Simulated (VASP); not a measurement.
# MnNi3 (Pm-3m) in VASP: single point with r2SCAN

Aim: the single point of MnNi3 with r2SCAN.

All numbers are computed with VASP 6.6.1; they aren't measurements. Logs are shortened: lines on timing, memory, paths and dates and some standing lists are left out, and cuts for length are marked.

## Step 1: The cell of the first run

Symmetry: Pm-3m, No. 221, cubic system. Conventional cell: a = 3.513 Å, b = 3.513 Å, c = 3.513 Å, α = 90.00°, β = 90.00°, γ = 90.00°. Within 3.3 Å of Mn (site symmetry m-3m) lie 12 Ni at 2.48 Å. Within 3.3 Å of Ni (site symmetry 4/mmm) lie 4 Mn at 2.48 Å and 8 Ni at 2.48 Å.

## Step 2: Single point, r2SCAN, collinear spin, ferromagnetic start (10.84 Å³/atom)

POSCAR

```
MnNi3
1.0
    3.5132577907      0.0000000000      0.0000000000
    0.0000000000      3.5132577907      0.0000000000
    0.0000000000      0.0000000000      3.5132577907
Mn Ni
1 3
Direct
    0.0000000000      0.0000000000      0.0000000000
    0.0000000000      0.5000000000      0.5000000000
    0.5000000000      0.0000000000      0.5000000000
    0.5000000000      0.5000000000      0.0000000000
```

INCAR.step1

```
SYSTEM = MnNi3
  ALGO = Normal
  EDIFF = 1E-4
  ENCUT = 520
  GGA = PE
  ISMEAR = 0
  ISPIN = 2
  LASPH = .True.
  LCHARG = .False.
  LMAXMIX = 4
  LREAL = .False.
  LWAVE = .True.
  MAGMOM = 3.9 0.82 0.82 0.82
  NBANDS = 34
  NELM = 150
  PREC = Accurate
  SIGMA = 0.1
```

INCAR.step2

```
SYSTEM = MnNi3
  ALGO = Normal
  EDIFF = 1E-6
  ENCUT = 520
  ISIF = 2
  ISMEAR = 0
  ISPIN = 2
  ISTART = 1
  LASPH = .True.
  LCHARG = .False.
  LMAXMIX = 4
  LMIXTAU = .True.
  LORBIT = 11
  LREAL = .False.
  LWAVE = .False.
  MAGMOM = 3.9 0.82 0.82 0.82
  METAGGA = R2SCAN
  NBANDS = 34
  NELM = 150
  PREC = Accurate
  SIGMA = 0.1
```

KPOINTS

```
k-points
0
Gamma
  12 12 12
  0 0 0
```

Potentials or basis: VASP PAW PBE potentials, release 64 (Mn_pv, Ni).

On the command line:

```bash
$ cat potpaw_PBE.64/Mn_pv/POTCAR potpaw_PBE.64/Ni/POTCAR > POTCAR
$ cp INCAR.step1 INCAR
$ mpirun -np 1 vasp_std > vasp.out
$ cp INCAR.step2 INCAR
$ mpirun -np 1 vasp_std > vasp.out
```

OUTCAR:

```text
SYSTEM = MnNi3
   EDIFF = 1E-6
   ENCUT = 520
   ISIF = 2
   ISMEAR = 0
   ISPIN = 2
   ISTART = 1
   LASPH = .True.
   LORBIT = 11
   LREAL = .False.
   METAGGA = R2SCAN
   NELM = 150
   PREC = Accurate

 ion  position               nearest neighbor table
   1  0.000  0.000  0.000-   2 2.48   3 2.48   4 2.48   2 2.48   3 2.48   2 2.48   4 2.48   2 2.48
                             3 2.48   4 2.48   3 2.48   4 2.48
   2  0.000  0.500  0.500-   1 2.48   3 2.48   4 2.48   1 2.48   4 2.48   1 2.48   3 2.48   1 2.48
                             3 2.48   4 2.48   4 2.48   3 2.48
   3  0.500  0.000  0.500-   1 2.48   2 2.48   4 2.48   1 2.48   4 2.48   2 2.48   4 2.48   4 2.48
                             1 2.48   2 2.48   1 2.48   2 2.48
   4  0.500  0.500  0.000-   1 2.48   2 2.48   3 2.48   2 2.48   3 2.48   1 2.48   3 2.48   3 2.48
                             1 2.48   2 2.48   2 2.48   1 2.48

  LATTYP: Found a simple cubic cell.
 ALAT       =     3.5132577907

  Lattice vectors:

 A1 = (   3.5132577907,   0.0000000000,   0.0000000000)
 A2 = (   0.0000000000,   3.5132577907,   0.0000000000)
 A3 = (   0.0000000000,   0.0000000000,   3.5132577907)

Analysis of symmetry for initial positions (statically):
=====================================================================
 Subroutine PRICEL returns:
 Original cell was already a primitive cell.

 Routine SETGRP: Setting up the symmetry group for a
 simple cubic supercell.

 Subroutine GETGRP returns: Found 48 space group operations
 (whereof 48 operations were pure point group operations)
 out of a pool of 48 trial point group operations.

The static configuration has the point symmetry O_h .

Analysis of symmetry for dynamics (positions and initial velocities):
=====================================================================
 Subroutine PRICEL returns:
 Original cell was already a primitive cell.

 Routine SETGRP: Setting up the symmetry group for a
 simple cubic supercell.

 Subroutine GETGRP returns: Found 48 space group operations
 (whereof 48 operations were pure point group operations)
 out of a pool of 48 trial point group operations.

The dynamic configuration has the point symmetry O_h .

Analysis of structural, dynamic, and magnetic symmetry:
=====================================================================
 Subroutine PRICEL returns:
 Original cell was already a primitive cell.

 Routine SETGRP: Setting up the symmetry group for a
 simple cubic supercell.

 Subroutine GETGRP returns: Found 48 space group operations
 (whereof 48 operations were pure point group operations)
 out of a pool of 48 trial point group operations.

The overall configuration has the point symmetry O_h .

 Subroutine INISYM returns: Found 48 space group operations
 (whereof 48 operations are pure point group operations),
 and found     1 'primitive' translations

----------------------------------------------------------------------------------------

                                     Primitive cell

  volume of cell :      43.3641

  direct lattice vectors                    reciprocal lattice vectors
     3.513257791  0.000000000  0.000000000     0.284636101  0.000000000  0.000000000
     0.000000000  3.513257791  0.000000000     0.000000000  0.284636101  0.000000000
     0.000000000  0.000000000  3.513257791     0.000000000  0.000000000  0.284636101

  length of vectors
     3.513257791  3.513257791  3.513257791     0.284636101  0.284636101  0.284636101

  position of ions in fractional coordinates (direct lattice)
     0.000000000  0.000000000  0.000000000
     0.000000000  0.500000000  0.500000000
     0.500000000  0.000000000  0.500000000
     0.500000000  0.500000000  0.000000000

  ion indices of the primitive-cell ions
   primitive index   ion index
                 1           1
                 2           2
                 3           3
                 4           4

----------------------------------------------------------------------------------------

 KPOINTS: k-points

Automatic generation of k-mesh.
 Grid dimensions read from file:
 generate k-points for:   12   12   12

 Generating k-lattice:

  Cartesian coordinates                     Fractional coordinates (reciprocal lattice)
     0.023719675  0.000000000  0.000000000     0.083333333  0.000000000  0.000000000
     0.000000000  0.023719675  0.000000000     0.000000000  0.083333333  0.000000000
     0.000000000  0.000000000  0.023719675     0.000000000  0.000000000  0.083333333

  Length of vectors
     0.023719675  0.023719675  0.023719675

  Shift w.r.t. Gamma in fractional coordinates (k-lattice)
     0.000000000  0.000000000  0.000000000

 Subroutine IBZKPT returns following result:
 ===========================================

 Found     84 irreducible k-points:

 Following reciprocal coordinates:
            Coordinates               Weight
  0.000000  0.000000  0.000000      1.000000
  0.083333  0.000000  0.000000      6.000000
  0.166667  0.000000  0.000000      6.000000
  0.250000  0.000000  0.000000      6.000000
  0.333333  0.000000  0.000000      6.000000
  0.416667  0.000000  0.000000      6.000000
[... 16 lines left out ...]
  0.333333  0.333333  0.000000     12.000000
  0.416667  0.333333  0.000000     24.000000
 [... further k-points ...]
   k-points           NKPTS =     84   k-points in BZ     NKDIM =     84   number of bands    NBANDS=     34
   number of dos      NEDOS =    301   number of ions     NIONS =      4
   total plane-waves  NPLWV =  21952
   dimension x,y,z NGX =    28 NGY =   28 NGZ =   28
   dimension x,y,z NGXF=    56 NGYF=   56 NGZF=   56
   ions per type =               1   3
   NGX,Y,Z   is equivalent  to a cutoff of  13.25, 13.25, 13.25 a.u.
   NGXF,Y,Z  is equivalent  to a cutoff of  26.50, 26.50, 26.50 a.u.
 SYSTEM =  MnNi3
   PREC   = accura    normal or accurate (medium, high low for compatibility)
   ISTART =      1    job   : 0-new  1-cont  2-samecut
   ICHARG =      0    charge: 1-file 2-atom 10-const
   ISPIN  =      2    spin polarized calculation?
   LNONCOLLINEAR =      F non collinear calculations
   LSORBIT =      F    spin-orbit coupling
   LASPH  =      T    aspherical Exc in radial PAW
   ENCUT  =  520.0 eV  38.22 Ry    6.18 a.u.   6.53  6.53  6.53*2*pi/ulx,y,z
   NELM   =    150;   NELMIN=  2; NELMDL=  0     # of ELM steps
   EDIFF  = 0.1E-05   stopping-criterion for ELM
   LREAL  =      F    real-space projection
   EDIFFG = 0.1E-04   stopping-criterion for IOM
   NSW    =      0    number of steps for IOM
   IBRION =     -1    ionic relax: 0-MD 1-quasi-New 2-CG
   NFREE  =      0    steps in history (QN), initial steepest desc. (CG)
   ISIF   =      2    stress and relaxation
   ISYM   =      2    0-nonsym 1-usesym 2-fastsym
   POTIM  = 0.5000    time-step for ionic-motion
   TEBEG  =    0.0;   TEEND  =   0.0 temperature during run
   PSTRESS=    0.0 pullay stress
   NELECT =      43.0000    total number of electrons
   NUPDOWN=      -1.0000    fix difference up-down
   EMIN   =  10.00;   EMAX   =-10.00  energy-range for DOS
   EFERMI =   0.00;   METHOD = LEGACY
   ISMEAR =     0;   SIGMA  =   0.10  broadening in eV -4-tet -1-fermi 0-gaus
   EFERMI_NEDOS =   21; number of points for ismear=-14 and -15
   IALGO  =     38    algorithm
   IMIX   =      4    mixing-type and parameters
     AMIX     =   0.40;   BMIX     =  1.00
     AMIX_MAG =   1.60;   BMIX_MAG =  1.00
  volume/ion in A,a.u.               =      10.84        73.16
  Fermi-wavevector in a.u.,A,eV,Ry     =   1.632504  3.084986 36.260477  2.665070
  Thomas-Fermi vector in A             =   2.724464
   LORBIT       =     11    0 simple, 1 ext, 2 COOP (PROOUT), +10 PAW based schemes
   METAGGA = R2SCAN    functional components
   LHFCALC =     F    Hartree Fock is set to
   AEXX    =    0.0000 exact exchange contribution
   IVDW    =     0    specifies the selected vdW correction
   LEPSILON=     F    determine dielectric tensor
   LRPA    =     F    only Hartree local field effects (RPA)
 spin polarized calculation
 Gauss-broadening in eV      SIGMA  =   0.10
  energy-cutoff  :      520.00
  volume of cell :       43.36
 maximum number of plane-waves:      1189
 NGX is ok and might be reduce to    28
   NGX = 13   NGY = 13   NGZ = 13

 number of electron      42.9999998 magnetization       5.4966516

 Free energy of the ion-electron system (eV)
  ---------------------------------------------------
  ext. energy  EPLUGINS =         0.00000000
  ---------------------------------------------------
  free energy    TOTEN  =       -51.44517620 eV

  energy without entropy =      -51.43540865  energy(sigma->0) =      -51.44029243

 E-fermi :   9.5883     XC(G=0): -14.6193

 val. band max:        9.5817469386   @ k =   0.5000   0.3333   0.0000
 cond. band min:       9.5956035585   @ k =   0.4167   0.2500   0.1667
 fundamental gap:      0.0138566199
 Fermi energy:         9.5883024492

 spin component 1

 k-point     1 :       0.0000    0.0000    0.0000
  band No.  band energies     occupation
      1     -42.0462      1.00000
      2     -42.0462      1.00000
      3     -42.0462      1.00000
      4       0.3181      1.00000
      5       4.1127      1.00000
      6       4.1127      1.00000
[... 25 lines left out ...]
     32      24.6029      0.00000
     33      24.6029      0.00000

 k-point     2 :       0.0833    0.0000    0.0000
  band No.  band energies     occupation
      1     -42.0469      1.00000
      2     -42.0462      1.00000
      3     -42.0462      1.00000
      4       0.4140      1.00000
      5       4.1472      1.00000
      6       4.1618      1.00000
[... 25 lines left out ...]
     32      24.3483      0.00000
     33      24.3483      0.00000
[... 754 lines left out ...]
     32      23.2048      0.00000
     33      23.9781      0.00000

 k-point    24 :       0.4167    0.3333    0.0000
  band No.  band energies     occupation
      1     -42.0545      1.00000
      2     -42.0527      1.00000
      3     -42.0466      1.00000
      4       3.6592      1.00000
      5       4.8022      1.00000
      6       5.3543      1.00000
[... 25 lines left out ...]
     32      23.2994      0.00000
     33      24.4407      0.00000

 [... further k-points ...]

 spin component 2

 k-point     1 :       0.0000    0.0000    0.0000
  band No.  band energies     occupation
      1     -36.9990      1.00000
      2     -36.9990      1.00000
      3     -36.9990      1.00000
      4       0.0814      1.00000
      5       5.0947      1.00000
      6       5.3438      1.00000
[... 25 lines left out ...]
     32      24.6313      0.00000
     33      24.6313      0.00000

 k-point     2 :       0.0833    0.0000    0.0000
  band No.  band energies     occupation
      1     -37.0000      1.00000
      2     -36.9990      1.00000
      3     -36.9990      1.00000
      4       0.1786      1.00000
      5       5.1256      1.00000
      6       5.3538      1.00000
[... 25 lines left out ...]
     32      24.4737      0.00000
     33      24.4737      0.00000
[... 754 lines left out ...]
     32      23.5138      0.00000
     33      24.8751      0.00000

 k-point    24 :       0.4167    0.3333    0.0000
  band No.  band energies     occupation
      1     -37.0116      1.00000
      2     -37.0088      1.00000
      3     -36.9995      1.00000
      4       3.5961      1.00000
      5       5.0796      1.00000
      6       6.0012      1.00000
[... 25 lines left out ...]
     32      23.9222      0.00000
     33      25.1194      0.00000

 [... further k-points ...]

 [bands above 33 left out]

------------------------ aborting loop because EDIFF is reached ----------------------------------------

  FORCE on cell =-STRESS in cart. coord.  units (eV):
  Direction    XX          YY          ZZ          XY          YZ          ZX
  --------------------------------------------------------------------------------------
  -------------------------------------------------------------------------------------
  Total        1.7869928      1.7869928      1.7869928      0.0000000     -0.0000000      0.0000000
  in kB       66.0242275     66.0242275     66.0242275      0.0000000     -0.0000000      0.0000000
  external PRESSURE =      66.0242275 kB  Pullay stress =       0.0000000 kB

 VOLUME and BASIS-vectors are now :
 -----------------------------------------------------------------------------
  energy-cutoff  :      520.00
  volume of cell :       43.36
      direct lattice vectors                 reciprocal lattice vectors
     3.513257791  0.000000000  0.000000000     0.284636101  0.000000000  0.000000000
     0.000000000  3.513257791  0.000000000     0.000000000  0.284636101  0.000000000
     0.000000000  0.000000000  3.513257791     0.000000000  0.000000000  0.284636101

 POSITION                                       TOTAL-FORCE (eV/Angst)
 -----------------------------------------------------------------------------------
      0.00000      0.00000      0.00000         0.000000      0.000000      0.000000
      0.00000      1.75663      1.75663         0.000000      0.000000      0.000000
      1.75663      0.00000      1.75663         0.000000      0.000000      0.000000
      1.75663      1.75663      0.00000         0.000000      0.000000      0.000000
 -----------------------------------------------------------------------------------
    total drift:                                0.000000      0.000000      0.000000

  FREE ENERGIE OF THE ION-ELECTRON SYSTEM (eV)
  ---------------------------------------------------
  free  energy   TOTEN  =       -51.4451762010 eV

  energy  without entropy=      -51.4354086532  energy(sigma->0) =      -51.44029243

 total charge

# of ion       s       p       d       tot
------------------------------------------
    1        0.400   6.320   5.024  11.743
    2        0.542   0.567   8.345   9.455
    3        0.542   0.567   8.345   9.455
    4        0.542   0.567   8.345   9.455
--------------------------------------------------
tot          2.027   8.021  30.060  40.107

 magnetization (x)

# of ion       s       p       d       tot
------------------------------------------
    1        0.013   0.010   3.552   3.576
    2       -0.030  -0.067   0.751   0.655
    3       -0.030  -0.067   0.751   0.655
    4       -0.030  -0.067   0.751   0.655
--------------------------------------------------
tot         -0.076  -0.190   5.806   5.540
```

Run time: 23 min. Hardware: 1 thread of Intel Xeon 8259CL, shared host; peak memory 0.32 GiB.

Results:

```yaml
Free_energy: -51.4452 eV
Pressure: 6.6 GPa
Net_moment: 5.50 μB per cell
Site_moments: Mn +3.58; Ni +0.66 μB
Valence_electrons_inside_the_program's_atomic_spheres: Mn 11.74; Ni 9.46
```

Levels at points of the mesh, in eV from the Fermi level:
Spin up:
| k point | band 20 | band 21 | band 22 | band 23 | band 24 | band 25 | band 26 | band 27 | band 28 | band 29 |
| --- | --- | --- | --- | --- | --- | --- | --- | --- | --- | --- |
| (0.00, 0.00, 0.00) | -0.57 | -0.57 | -0.19 | -0.19 | -0.19 | 2.70 | 2.70 | 2.70 | 9.83 | 9.83 |
| (0.50, 0.00, 0.00) | -1.73 | -1.42 | -1.11 | -1.10 | -0.85 | -0.19 | 8.28 | 8.28 | 8.35 | 8.35 |
| (0.50, 0.50, 0.00) | -1.77 | -1.53 | -1.53 | -1.47 | 0.80 | 0.80 | 1.44 | 1.49 | 11.83 | 12.29 |
| (0.50, 0.50, 0.50) | -0.56 | -0.56 | -0.52 | -0.52 | -0.22 | -0.22 | -0.22 | -0.22 | 6.20 | 6.20 |
Spin down:
| k point | band 17 | band 18 | band 19 | band 20 | band 21 | band 22 |
| --- | --- | --- | --- | --- | --- | --- |
| (0.00, 0.00, 0.00) | 0.81 | 0.81 | 0.81 | 2.57 | 2.57 | 2.57 |
| (0.50, 0.00, 0.00) | -0.74 | -0.74 | -0.25 | 0.82 | 1.57 | 1.57 |
| (0.50, 0.50, 0.00) | -1.14 | -0.91 | -0.83 | -0.22 | 1.91 | 1.91 |
| (0.50, 0.50, 0.50) | -0.37 | -0.37 | -0.37 | 0.54 | 0.54 | 0.54 |

Caveat: the cell stands under pressure; the PAW data sets were made with another functional, which shifts forces and pressure a little.
